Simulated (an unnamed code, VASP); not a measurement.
# ZnS (Wurtzite-2H): VASP beside the unnamed code

Wanted: the spread between two codes on one cell, functional and k mesh. The cell is taken from a series of runs on this material, whose earlier steps may have relaxed, scaled, displaced or heated it; both programs get it as it stands.

Program: the unnamed code. Level of theory: plane waves, with VASP 6.6.1 beside it; LDA. Results are calculated unless marked as measured.

## (1) The structure

Symmetry: P6_3mc, No. 186, hexagonal system. The conventional cell has a = 3.738 Å, b = 3.738 Å, c = 6.143 Å, α = 90.00°, β = 90.00°, γ = 120.00°. Nearest to Zn lie 4 S at 2.29 to 2.30 Å. Nearest to S lie 4 Zn at 2.29 to 2.30 Å. Farther neighbours and most contacts between anions are not listed.

Structure file:

```cif
data_structure
_symmetry_space_group_name_H-M 'P 1'
_symmetry_Int_Tables_number 1
_cell_length_a 3.7382
_cell_length_b 3.7382
_cell_length_c 6.1430
_cell_angle_alpha 90.000
_cell_angle_beta 90.000
_cell_angle_gamma 120.000
_cell_volume 74.34
loop_
_atom_site_label
_atom_site_type_symbol
_atom_site_fract_x
_atom_site_fract_y
_atom_site_fract_z
_atom_site_occupancy
Zn1 Zn 0.33333 0.66667 0.00559 1
Zn2 Zn 0.66667 0.33333 0.50559 1
S3 S 0.33333 0.66667 0.37941 1
S4 S 0.66667 0.33333 0.87941 1
```

## (2) the unnamed code: zone-centre phonons, LDA

The unnamed code runs on its default PAW (the set named soft_2) files.

Second derivatives magnify differences that forces hide, and they need a tight electronic threshold.

input.yaml

```yaml
crystal:
  lattice:
    - [3.7382397282, 0.0, 0.0]
    - [-1.8691198641, 3.23741057, 0.0]
    - [0.0, 0.0, 6.1429778178]
  atoms:
    - { symbol: Zn, position: [0.3333333333, 0.6666666667, 0.0055909577] }
    - { symbol: Zn, position: [0.6666666667, 0.3333333333, 0.5055909577] }
    - { symbol: S, position: [0.3333333333, 0.6666666667, 0.3794090423] }
    - { symbol: S, position: [0.6666666667, 0.3333333333, 0.8794090423] }
kpoints:
  mp_grid: { grid: [12, 12, 6] }
hamiltonian:
  xc: lda
scf:
  occupations: { method: fermi_dirac, width: 0.026 }
  n_extra_bands: 10
output:
  eigenvalues: true
phonons:
  method: fd
  supercell: [1, 1, 1]
```

On the command line:

```sh
$ dft run input.yaml --threads 4 --pin off --max-ram 8192MiB --backend cpu --events-out ev --progress --plain --runs-dir out
```

Numbers of over 12 decimals in the logs are rounded to 6 here.

The log of the run:

```text
scf.n_extra_bands = 10 over 18 filled bands (N_el = 36.0): the run solves 28 bands
Engine: dft, aarch64-unknown-linux-gnu
Pseudopotentials: kind: paw
Pseudopotential: Zn, paw, valence charge 12, recommended cutoff 420 eV (normal), Zn.paw
Pseudopotential: S, paw, valence charge 6, recommended cutoff 420 eV (normal), S.paw
Functional definition: SPW92
  exchange = slater_x
  correlation = pw_c
Crystal: 4 atoms, lattice volume = 74.344 Å³
Basis set: ecut = 420 eV, 1449 PW (Γ)
Bands: 28, of which v1, the nominal top of the filled ones, is band 18 counted from 1 (17 counted from 0)
Symmetry: 12 space group operations
k-points: 76 of 864 (time reversal used)
Non-local potential: Zn, projectors of the file, l = 0: 2, l = 1: 2, l = 2: 3, l = 3: 1
Non-local potential: S, projectors of the file, l = 0: 2, l = 1: 2, l = 2: 2
PAW form: soft (Blöchl's): semilocal exchange-correlation on the pseudo side does not see the compensation charge
PAW frozen core: Zn, regenerated for the run's functional, and the local potential with it (the file was generated under x = pbe(κ = 0.804, μ = 0.219515), c = pbe(β = 0.066725))
PAW frozen core: S, regenerated for the run's functional, and the local potential with it (the file was generated under x = pbe(κ = 0.804, μ = 0.219515), c = pbe(β = 0.066725))
PAW one-centre angular grid: Zn, 590 points (default); XC on 64 Gauss nodes
PAW one-centre angular grid: S, 110 points (default); XC on 64 Gauss nodes
Initial density: superposition of atomic densities (neutral atoms: chi_scale 0, normalization atom), corrected by the library's trained network
Initial wavefunctions: pseudopotential atomic-orbital guess
Functional: x = slater, c = lda
SCF iter   1: F=—  HF=-8234.876832 eV  |F-HF|=—  |Δ(HF+E_count)|=         —  Δρ=6.93e-3  dr2=3.02e-2  ethr=1.77e-3  ⟨swp⟩=6.4  Hψ=10644  notcnv=0  defer=18
preconditioner: auto → Resta (q_TF=auto, 2.418 Å⁻¹)  ε∞=4.8  [insulator: Δε(μ)=2.131 eV  Ē_g=13.281 eV  σ=0.026 eV  W_gap=1.00  n_scr=22 (ndim 8)  ℏωp=25.8 eV  f_vac=0.029  D(μ)=0.00/eV (n_scr^D=0)  ε∞_Penn≈4.8]
SCF iter   2: F=—  HF=-8234.868565 eV  |F-HF|=—  |Δ(HF+E_count)|=   8.27e-3  Δρ=3.17e-3  dr2=7.91e-3  ethr=8.40e-5  ⟨swp⟩=3.0  Hψ=4439  notcnv=0  defer=266
SCF iter   3: F=—  HF=-8234.867031 eV  |F-HF|=—  |Δ(HF+E_count)|=   1.53e-3  Δρ=2.26e-3  dr2=1.91e-3  ethr=2.20e-5  ⟨swp⟩=2.0  Hψ=3572  notcnv=0  defer=266
SCF iter   4: F=—  HF=-8234.866017 eV  |F-HF|=—  |Δ(HF+E_count)|=   1.01e-3  Δρ=4.36e-4  dr2=9.89e-5  ethr=5.31e-6  ⟨swp⟩=2.0  Hψ=3439  notcnv=0  defer=266
SCF iter   5: F=—  HF=-8234.866009 eV  |F-HF|=—  |Δ(HF+E_count)|=   8.66e-6  Δρ=1.17e-4  dr2=1.47e-5  ethr=2.75e-7  ⟨swp⟩=2.0  Hψ=3215  notcnv=0  defer=266
SCF iter   6: F=—  HF=-8234.866007 eV  |F-HF|=—  |Δ(HF+E_count)|=   2.31e-6  Δρ=3.53e-5  dr2=7.93e-7  ethr=4.09e-8  ⟨swp⟩=2.4  Hψ=3183  notcnv=0  defer=266
SCF iter   7: F=—  HF=-8234.866008 eV  |F-HF|=—  |Δ(HF+E_count)|=   1.25e-6  Δρ=6.04e-6  dr2=3.31e-8  ethr=2.20e-9  ⟨swp⟩=2.0  Hψ=2836  notcnv=0  defer=266
SCF iter   8: F=—  HF=-8234.866008 eV  |F-HF|=—  |Δ(HF+E_count)|=   8.38e-9  Δρ=1.15e-6  dr2=1.46e-9  ethr=9.20e-11  ⟨swp⟩=2.4  Hψ=3138  notcnv=0  defer=266
SCF iter   9: F=-8234.866008 eV  HF=-8234.866008 eV  |F-HF|=5.46e-12  |Δ(HF+E_count)|=  5.46e-12  Δρ=1.81e-7  dr2=1.73e-11  ethr=1.00e-12  ⟨swp⟩=7.2  Hψ=10658  notcnv=0
SCF 1 converged in 9 iterations: F = -8234.866008 eV  dr2 = 1.73e-11
  greatest PAW one-centre occupation: 0.983 electrons in one spin orbital (limit 2), on the Zn atom at site 0 (counted from 0), in its partial waves of l = 2
Symmetry: 2 space group operations
k-points: 242 of 864 (time reversal used)
Initial density: handed on by an earlier stage of this run
Initial wavefunctions: those handed on with the density
iter 1 solved again at ethr=2.09e-8 eV; its pass at ethr=3.10e-3 eV (dr2=7.51e-6 eV) is discarded
[...]
preconditioner: auto → Resta (q_TF=auto, 2.418 Å⁻¹)  ε∞=4.8  [insulator: Δε(μ)=2.190 eV  Ē_g=13.293 eV  σ=0.026 eV  W_gap=1.00  n_scr=22 (ndim 8)  ℏωp=25.8 eV  f_vac=0.025  D(μ)=0.00/eV (n_scr^D=0)  ε∞_Penn≈4.8]
[...]
SCF 2 converged in 9 iterations: F = -8234.865985 eV  dr2 = 8.43e-14
[...]
preconditioner: auto → Resta (q_TF=auto, 2.418 Å⁻¹)  ε∞=4.8  [insulator: Δε(μ)=2.191 eV  Ē_g=13.292 eV  σ=0.026 eV  W_gap=1.00  n_scr=22 (ndim 8)  ℏωp=25.8 eV  f_vac=0.025  D(μ)=0.00/eV (n_scr^D=0)  ε∞_Penn≈4.8]
[...]
SCF 3 converged in 4 iterations: F = -8234.865985 eV  dr2 = 6.15e-12
  greatest PAW one-centre occupation: 0.983 electrons in one spin orbital (limit 2), on the Zn atom at site 1 (counted from 0), in its partial waves of l = 2
[...]
preconditioner: auto → Resta (q_TF=auto, 2.418 Å⁻¹)  ε∞=4.8  [insulator: Δε(μ)=2.192 eV  Ē_g=13.293 eV  σ=0.026 eV  W_gap=1.00  n_scr=22 (ndim 8)  ℏωp=25.8 eV  f_vac=0.025  D(μ)=0.00/eV (n_scr^D=0)  ε∞_Penn≈4.8]
[...]
SCF iter   5: F=—  HF=-8234.865982 eV  |F-HF|=—  |Δ(HF+E_count)|=  4.69e-10  Δρ=1.77e-6  dr2=1.65e-9  ethr=3.11e-11  ⟨swp⟩=2.0  Hψ=10229  notcnv=0  defer=834
SCF iter   6: F=—  HF=-8234.865982 eV  |F-HF|=—  |Δ(HF+E_count)|=  4.29e-10  Δρ=2.46e-7  dr2=4.21e-11  ethr=4.58e-12  ⟨swp⟩=2.0  Hψ=9022  notcnv=0  defer=834
SCF iter   7: F=—  HF=-8234.865982 eV  |F-HF|=—  |Δ(HF+E_count)|=  2.00e-11  Δρ=1.30e-7  dr2=9.75e-12  ethr=1.00e-12  ⟨swp⟩=5.0  Hψ=25172  notcnv=0
SCF iter   8: F=—  HF=-8234.865982 eV  |F-HF|=—  |Δ(HF+E_count)|=  1.82e-12  Δρ=1.25e-7  dr2=6.42e-12  ethr=1.00e-12  ⟨swp⟩=5.0  Hψ=24694  notcnv=0
SCF iter   9: F=-8234.865982 eV  HF=-8234.865982 eV  |F-HF|=0.00e0  |Δ(HF+E_count)|=  3.64e-12  Δρ=1.32e-8  dr2=1.21e-13  ethr=1.00e-12  ⟨swp⟩=5.0  Hψ=24655  notcnv=0
SCF 4 converged in 9 iterations: F = -8234.865982 eV  dr2 = 1.21e-13
iter 1 solved again at ethr=1.16e-12 eV; its pass at ethr=3.10e-3 eV (dr2=4.16e-10 eV) is discarded
SCF iter   1: F=—  HF=-8234.865981 eV  |F-HF|=—  |Δ(HF+E_count)|=         —  Δρ=1.05e-6  dr2=3.82e-10  ethr=1.16e-12  ⟨swp⟩=3.0  Hψ=28847  notcnv=0  defer=834
SCF iter   2: F=—  HF=-8234.865981 eV  |F-HF|=—  |Δ(HF+E_count)|=  4.00e-11  Δρ=5.91e-7  dr2=1.19e-10  ethr=1.06e-12  ⟨swp⟩=1.3  Hψ=6573  notcnv=0  defer=834
SCF iter   3: F=—  HF=-8234.865981 eV  |F-HF|=—  |Δ(HF+E_count)|=  1.09e-11  Δρ=2.64e-7  dr2=3.09e-11  ethr=1.00e-12  ⟨swp⟩=2.2  Hψ=8587  notcnv=0  defer=834
SCF iter   4: F=-8234.865981 eV  HF=-8234.865981 eV  |F-HF|=3.64e-12  |Δ(HF+E_count)|=  2.18e-11  Δρ=4.94e-8  dr2=2.37e-12  ethr=1.00e-12  ⟨swp⟩=4.3  Hψ=29130  notcnv=0
SCF 5 converged in 4 iterations: F = -8234.865981 eV  dr2 = 2.37e-12
SCF converged after 9 iterations
Free energy (F): -8234.866008 eV
Harris-Foulkes:  -8234.866008 eV  (|F-HF|=5.46e-12)
Internal energy: -8234.866008 eV  (E = F + TS)
E sigma→0 (E₀):  -8234.866008 eV
Fermi energy:    7.440628 eV
--- Per-component energies (eV) ---
  E_band       = 17.512260
  E_kinetic    = 480.565674
  E_local      = -4019.442967  (includes V_loc(G=0)·N_el)
  E_nonlocal   = 1291.954188
  E_hartree    = 1677.433954
  E_xc         = -465.199779
  E_vxc        = -284.636189  (∫ρ·V_xc dr)
  E_paw        = -4649.487355  (= ΣΔE_a)
  E_vpaw       = -805.795435  (= ΣTr[D̂ρ^β])
  E_aug_tail   = -0.000739  (compensation charges beyond the density's cutoff)
  E_ewald      = -2554.109661
  E_core_change = 3.420678  (= ΣΔE_core)
  E_smearing   = -0.000000  (= −TS)
  E_closure    = 0.000000  (closes the sum)
  Σ components = -8234.866008   (vs F -8234.866008, Δ=0.00e0)
--- Forces (eV/Å), atoms counted from 1 ---
  atom   1  Zn     0.00000000     0.00000000    -0.00020778
  atom   2  Zn     0.00000000    -0.00000000    -0.00020778
  atom   3  S     -0.00000000     0.00000000     0.00020767
  atom   4  S     -0.00000000     0.00000000     0.00020767
  max |Σ_I F_I| component: 2.25e-7 eV/Å
--- Band table (eV; the first three rows and the last of 76) ---
  k-point 0: bands = [... 14 lower, 5.3424, 6.2282, 6.3314, 6.3314, 8.5232, 9.3251, 12.4227, 12.4227, ... 6 higher]
  k-point 1: bands = [... 14 lower, 5.4028, 5.6034, 6.2581, 6.2581, 9.0576, 9.3964, 12.4644, 12.4644, ... 6 higher]
  k-point 2: bands = [... 14 lower, 5.5714, 5.5714, 6.0639, 6.0639, 9.5954, 9.7492, 12.4018, 12.6148, ... 6 higher]
  k-point 75: bands = [... 14 lower, 2.9479, 2.9479, 4.8224, 4.8224, 10.6908, 10.6908, 12.4158, 12.4158, ... 6 higher]
--- Phonons: 4 displaced members + reference (amplitude 0.0025 Å, Σ member SCF iterations 26) ---
  symmetry images taken by strict's conditions (phonons.symmetry_images: auto; settled by no image being taken that strict refuses); asymmetry of the core-correction force 2.8e-7 eV/Å at the most on a site, 7.9e-7 eV/Å summed over every site of the supercell
  ASR residual: 6.739e-4 → 0.000e0 eV/Å²; symmetrization residual: 3.830e-5 eV/Å²
  largest component of a force at the reference: 2.1e-4 eV/Å
  ASR residual per site (eV/Å²): 3.46e-4 3.46e-4 6.74e-4 6.74e-4
  Γ frequencies (cm⁻¹): 0.00 0.00 0.00 70.63 70.63 200.01 289.63 293.73 293.73 299.26 299.26 348.89
  density of states and harmonic sums: on the 19×19×10 q-mesh, interpolated from the force constants of a 1×1×1 supercell (no non-analytic term)
  largest difference from the sums on the solved wave vectors: F 3.99e-1 eV, S 6.57e-4 and C_V 2.58e-4 eV/K
  zero-point energy: 0.156293 eV/cell   skipped modes (ω ≤ 0): 3   left out of the sums: 6.93e-5 of the cell's modes: C_V's classical limit lies that fraction below 3 k_B per atom; for a crystal, a wire or a layer, F and S can be off by more, and a phonons.interpolated_qmesh denser along its periods is the remedy for the sampling
```

It took 34 s on 4 threads of Arm Neoverse V2, shared host; peak memory 0.7 GiB.

The column dr2 measures how far the density is from self-consistency, as an energy; F and HF (Harris–Foulkes) agree once it is small.

(Continued in part 2 of 2.)

[Lines on the potential files, build, host, timing and source positions are cut from VASP's logs without a mark.]

[Logs are printed without paths, hosts, clocks, repeated set-up lines and the standing remarks that a program may print on its own settings, such as how far it seeks lower states.]

[Hosts, paths, dates, database ids (printed as entryN), source tags and the programs' standing remarks are cut or masked in the printed files.]

[VASP runs that did not converge can be left out without a line of their own.]
